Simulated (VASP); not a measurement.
# B16P15 (a cell with a defect) in VASP: a series of runs, part 2 of 2

VASP 6.6.1. The steps go on from the part before.

**3. Single point, PBE, collinear spin**

INCAR

```
PREC = Accurate
ENCUT = 420
EDIFF = 1E-6
ISMEAR = 0
SIGMA = 0.01
LREAL = Auto
LASPH = True
NELM = 200
ALGO = Normal
ISIF = 2
LWAVE = False
LCHARG = True
ISPIN = 2
MAGMOM = 0.01 0.01 0.01 0.01 0.01 0.1 0.01 0.01 0.01 0.01 0.1 0.1 0.01 0.01 0.1 0.01 0 0 0 0 0 0 0 0 0 0 0 0 0 0 0
LORBIT = 11
NUPDOWN = 1.0
GGA = PE
LELF = True
LVHAR = True
NBANDS = 86
GGA_COMPAT = False
```

KPOINTS

```
Automatic mesh
0
Gamma
  1 1 1
  0.25 0.25 0.25
```

POSCAR

```
B16P15
1.0
   -4.5480984000      4.5480984000     -4.5480984000
    4.5480984000      4.5480984000      4.5480984000
    4.5480984000     -4.5480984000     -4.5480984000
B P
16 15
Direct
    0.0000000000      0.0000000000      0.0000000000
    0.0000000000      0.2500000000      0.7500000000
    0.0000000000      0.5000000000      0.5000000000
    0.0000000000      0.7500000000      0.2500000000
    0.2500000000      0.0000000000      0.7500000000
    0.2500000000      0.2500000000      0.5000000000
    0.2500000000      0.5000000000      0.2500000000
    0.2500000000      0.7500000000      0.0000000000
    0.5000000000      0.0000000000      0.5000000000
    0.5000000000      0.2500000000      0.2500000000
    0.5000000000      0.5000000000      0.0000000000
    0.5000000000      0.7500000000      0.7500000000
    0.7500000000      0.0000000000      0.2500000000
    0.7500000000      0.2500000000      0.0000000000
    0.7500000000      0.5000000000      0.7500000000
    0.7500000000      0.7500000000      0.5000000000
    0.0000000000      0.0000000000      0.7500000000
    0.0000000000      0.2500000000      0.5000000000
    0.0000000000      0.5000000000      0.2500000000
    0.0000000000      0.7500000000      0.0000000000
    0.2500000000      0.0000000000      0.5000000000
    0.2500000000      0.2500000000      0.2500000000
    0.2500000000      0.5000000000      0.0000000000
    0.2500000000      0.7500000000      0.7500000000
    0.5000000000      0.0000000000      0.2500000000
    0.5000000000      0.2500000000      0.0000000000
    0.5000000000      0.7500000000      0.5000000000
    0.7500000000      0.0000000000      0.0000000000
    0.7500000000      0.2500000000      0.7500000000
    0.7500000000      0.5000000000      0.5000000000
    0.7500000000      0.7500000000      0.2500000000
```

Potentials or basis: VASP PAW PBE potentials, release 64 (B, P).

Run with:

```
$ cat potpaw_PBE.64/B/POTCAR potpaw_PBE.64/P/POTCAR > POTCAR
$ mpirun -np 1 vasp_std > vasp.out
```

OUTCAR:

```text
PREC = Accurate
   ENCUT = 420
   EDIFF = 1E-6
   ISMEAR = 0
   LREAL = Auto
   LASPH = True
   NELM = 200
   ISIF = 2
   ISPIN = 2
   LORBIT = 11
   NUPDOWN = 1.0
   GGA = PE

 ion  position               nearest neighbor table
   1  0.000  0.000  0.000-  17 1.97  20 1.97  22 1.97  28 1.97
   2  0.000  0.250  0.750-  17 1.97  18 1.97  23 1.97  29 1.97
   3  0.000  0.500  0.500-  18 1.97  19 1.97  24 1.97  30 1.97
   4  0.000  0.750  0.250-  19 1.97  20 1.97  21 1.97  31 1.97
   5  0.250  0.000  0.750-  17 1.97  21 1.97  24 1.97  26 1.97
   6  0.250  0.250  0.500-  18 1.97  21 1.97  22 1.97
   7  0.250  0.500  0.250-  19 1.97  22 1.97  23 1.97  27 1.97
   8  0.250  0.750  0.000-  20 1.97  23 1.97  24 1.97  25 1.97
   9  0.500  0.000  0.500-  21 1.97  25 1.97  27 1.97  29 1.97
  10  0.500  0.250  0.250-  22 1.97  25 1.97  26 1.97  30 1.97
  11  0.500  0.500  0.000-  23 1.97  26 1.97  31 1.97
  12  0.500  0.750  0.750-  24 1.97  27 1.97  28 1.97
  13  0.750  0.000  0.250-  18 1.97  25 1.97  28 1.97  31 1.97
  14  0.750  0.250  0.000-  19 1.97  26 1.97  28 1.97  29 1.97
  15  0.750  0.500  0.750-  20 1.97  29 1.97  30 1.97
  16  0.750  0.750  0.500-  17 1.97  27 1.97  30 1.97  31 1.97
  17  0.000  0.000  0.750-   1 1.97   2 1.97   5 1.97  16 1.97
  18  0.000  0.250  0.500-   2 1.97   3 1.97   6 1.97  13 1.97
  19  0.000  0.500  0.250-   3 1.97   4 1.97   7 1.97  14 1.97
  20  0.000  0.750  0.000-   1 1.97   4 1.97   8 1.97  15 1.97
  21  0.250  0.000  0.500-   4 1.97   5 1.97   6 1.97   9 1.97
[... 8 lines left out ...]
  30  0.750  0.500  0.500-   3 1.97  10 1.97  15 1.97  16 1.97
  31  0.750  0.750  0.250-   4 1.97  11 1.97  13 1.97  16 1.97

  LATTYP: Found a body centered cubic cell.
 ALAT       =     9.0961968000

  Lattice vectors:

 A1 = (  -4.5480984000,   4.5480984000,  -4.5480984000)
 A2 = (   4.5480984000,   4.5480984000,   4.5480984000)
 A3 = (   4.5480984000,  -4.5480984000,  -4.5480984000)

Analysis of symmetry for initial positions (statically):
[... 239 lines left out ...]
      4      -6.9711      1.00000
      5      -4.8944      1.00000
      6      -4.8944      1.00000
[... 65 lines left out ...]
     72       9.6903      0.00000
     73       9.8416      0.00000
 Fermi energy:         5.7972091568

 spin component 2

 k-point     1 :       0.2500    0.2500    0.2500
  band No.  band energies     occupation
      1      -7.4475      1.00000
      2      -7.4475      1.00000
      3      -7.4475      1.00000
      4      -6.9388      1.00000
      5      -4.8783      1.00000
      6      -4.8783      1.00000
[... 65 lines left out ...]
     72       9.7288      0.00000
     73       9.8665      0.00000
 [bands above 73 left out]

------------------------ aborting loop because EDIFF is reached ----------------------------------------

  FORCE on cell =-STRESS in cart. coord.  units (eV):
  Direction    XX          YY          ZZ          XY          YZ          ZX
  --------------------------------------------------------------------------------------
  -------------------------------------------------------------------------------------
  Total       -4.4933582     -4.4933582     -4.4933582     -0.0000000      0.0000000      0.0000000
  in kB      -19.1307534    -19.1307534    -19.1307534     -0.0000000      0.0000000      0.0000000
  external PRESSURE =     -19.1307534 kB  Pullay stress =       0.0000000 kB

 VOLUME and BASIS-vectors are now :
 -----------------------------------------------------------------------------
  energy-cutoff  :      420.00
  volume of cell :      376.31
      direct lattice vectors                 reciprocal lattice vectors
    -4.548098400  4.548098400 -4.548098400     0.000000000  0.109936056 -0.109936056
     4.548098400  4.548098400  4.548098400     0.109936056  0.109936056  0.000000000
     4.548098400 -4.548098400 -4.548098400     0.109936056  0.000000000 -0.109936056

 POSITION                                       TOTAL-FORCE (eV/Angst)
 -----------------------------------------------------------------------------------
      0.00000      0.00000      0.00000        -0.002453     -0.106190      0.002453
      4.54810     -2.27405     -2.27405        -0.002453      0.106190     -0.002453
      4.54810      0.00000      0.00000        -0.002453      0.002453     -0.106190
      4.54810      2.27405      2.27405        -0.002453     -0.002453      0.106190
      2.27405     -2.27405     -4.54810         0.002453      0.106190      0.002453
      2.27405      0.00000     -2.27405        -0.682385     -0.682385      0.682385
[... 23 lines left out ...]
      1.13702      3.41107     -3.41107         0.489817     -0.489817      0.219820
      1.13702      5.68512     -1.13702        -0.489817      0.219820      0.489817
 -----------------------------------------------------------------------------------
    total drift:                               -0.000014     -0.000014      0.000014

  FREE ENERGIE OF THE ION-ELECTRON SYSTEM (eV)
  ---------------------------------------------------
  free  energy   TOTEN  =      -193.8658469333 eV

  energy  without entropy=     -193.8581338173  energy(sigma->0) =     -193.86199038

 total charge

# of ion       s       p       d       tot
------------------------------------------
    1        0.660   1.271   0.000   1.931
    2        0.660   1.271   0.000   1.931
    3        0.660   1.271   0.000   1.931
    4        0.660   1.271   0.000   1.931
    5        0.660   1.271   0.000   1.931
    6        0.669   1.103   0.000   1.772
[... 23 lines left out ...]
   30        0.985   1.578   0.000   2.563
   31        0.985   1.578   0.000   2.563
--------------------------------------------------
tot         25.377  43.335   0.000  68.713

 magnetization (x)

# of ion       s       p       d       tot
------------------------------------------
    1        0.002   0.007   0.000   0.009
    2        0.002   0.007   0.000   0.009
    3        0.002   0.007   0.000   0.009
    4        0.002   0.007   0.000   0.009
    5        0.002   0.007   0.000   0.009
    6        0.021   0.081   0.000   0.102
[... 23 lines left out ...]
   30       -0.000  -0.002   0.000  -0.003
   31       -0.000  -0.002   0.000  -0.003
--------------------------------------------------
tot          0.101   0.399   0.000   0.500
```

It took 3.1 min on 1 thread of Intel Xeon 8259CL, shared host; peak memory 0.49 GiB.

Results:

```yaml
Free_energy: -193.8658 eV
Pressure: -1.9 GPa
Largest_force: 1.182 eV/Å
Net_moment: 1.00 μB per cell
Site_moments: B +0.01, +0.10 (each value once); P +0.01, -0.00 (each value once) μB
Valence_electrons_inside_the_program's_atomic_spheres: B 1.93, 1.77 (each value once); P 2.56
```

Forces in eV/Å, atoms in the order of the input:
```
B   -0.002 -0.106  0.002
B   -0.002  0.106 -0.002
B   -0.002  0.002 -0.106
B   -0.002 -0.002  0.106
B    0.002  0.106  0.002
B   -0.682 -0.682  0.682
B    0.002 -0.002 -0.106
B   -0.106  0.002 -0.002
B    0.106  0.002  0.002
B    0.106 -0.002 -0.002
B    0.682 -0.682 -0.682
B    0.682  0.682  0.682
B   -0.106 -0.002  0.002
B    0.002  0.002  0.106
B   -0.682  0.682 -0.682
B    0.002 -0.106 -0.002
P    0.000  0.000  0.000
P    0.220  0.490 -0.490
P    0.000  0.000  0.000
P    0.220 -0.490  0.490
P    0.490  0.490 -0.220
P    0.490  0.220 -0.490
P   -0.490  0.490  0.220
P   -0.490 -0.220 -0.490
P    0.000  0.000  0.000
P   -0.220  0.490  0.490
P   -0.220 -0.490 -0.490
P   -0.490 -0.490 -0.220
P    0.490 -0.220  0.490
P    0.490 -0.490  0.220
P   -0.490  0.220  0.490
```

Caveat: the k points lie up to 0.98 Å⁻¹ apart; the total moment is fixed, so each spin has its own Fermi level.

**4. Single point, PBE, collinear spin**

INCAR

```
  ALGO = Normal
  EDIFF = 1E-6
  ENCUT = 420
  GGA = PE
  GGA_COMPAT = False
  ISIF = 2
  ISMEAR = 0
  ISPIN = 2
  LASPH = True
  LCHARG = False
  LORBIT = 11
  LREAL = Auto
  LWAVE = False
  MAGMOM = 0.03 0.03 0.03 0.03 0.03 0.01 0.03 0.03 0.03 0.03 0.01 0.01 0.03 0.03 0.01 0.03 0.02 0.02 0.02 0.02 0.02 0.02 0.02 0.02 0.02 0.02 0.02 0.02 0.02 0.02 0.02
  NBANDS = 86
  NELECT = 121.0
  NELM = 200
  NUPDOWN = 1.0
  PREC = Accurate
  SIGMA = 0.01
```

KPOINTS is that of step 3.

POSCAR is that of step 3.

Run with:

```
$ cat potpaw_PBE.64/B/POTCAR potpaw_PBE.64/P/POTCAR > POTCAR
$ mpirun -np 1 vasp_std > vasp.out
```

Wall time 3.4 min (1 thread of Intel Xeon 8259CL, shared host); peak memory 0.49 GiB.

The run converged. Its results:

```
Free energy                                           : -207.6502 eV
Largest force                                         : 1.047 eV/Å
Net moment                                            : 1.00 μB per cell
Site moments                                          : B +0.03, +0.01 (each value once); P +0.03, +0.02 (each value once) μB
Valence electrons inside the program's atomic spheres : B 1.90, 1.73 (each value once); P 2.53, 2.54 (each value once)
```

Forces on the atoms (eV/Å):
```
B    0.063 -0.139 -0.063
B    0.063  0.139  0.063
B    0.063 -0.063 -0.139
B    0.063  0.063  0.139
B   -0.063  0.139 -0.063
B   -0.604 -0.604  0.604
B   -0.063  0.063 -0.139
B   -0.139 -0.063  0.063
B    0.139 -0.063 -0.063
B    0.139  0.063  0.063
B    0.604 -0.604 -0.604
B    0.604  0.604  0.604
B   -0.139  0.063 -0.063
B   -0.063 -0.063  0.139
B   -0.604  0.604 -0.604
B   -0.063 -0.139  0.063
P    0.000  0.000  0.000
P    0.284  0.451 -0.451
P    0.000  0.000  0.000
P    0.284 -0.451  0.451
P    0.451  0.451 -0.284
P    0.451  0.284 -0.451
P   -0.451  0.451  0.284
P   -0.451 -0.284 -0.451
P    0.000  0.000  0.000
P   -0.284  0.451  0.451
P   -0.284 -0.451 -0.451
P   -0.451 -0.451 -0.284
P    0.451 -0.284  0.451
P    0.451 -0.451  0.284
P   -0.451  0.284  0.451
```

Caveat: the k points lie up to 0.98 Å⁻¹ apart; the cell carries a net charge on a neutralising background, which shifts energy and pressure; the cell is charged against a uniform background, so pressure and absolute levels hang on convention; the total moment is fixed, so each spin has its own Fermi level.
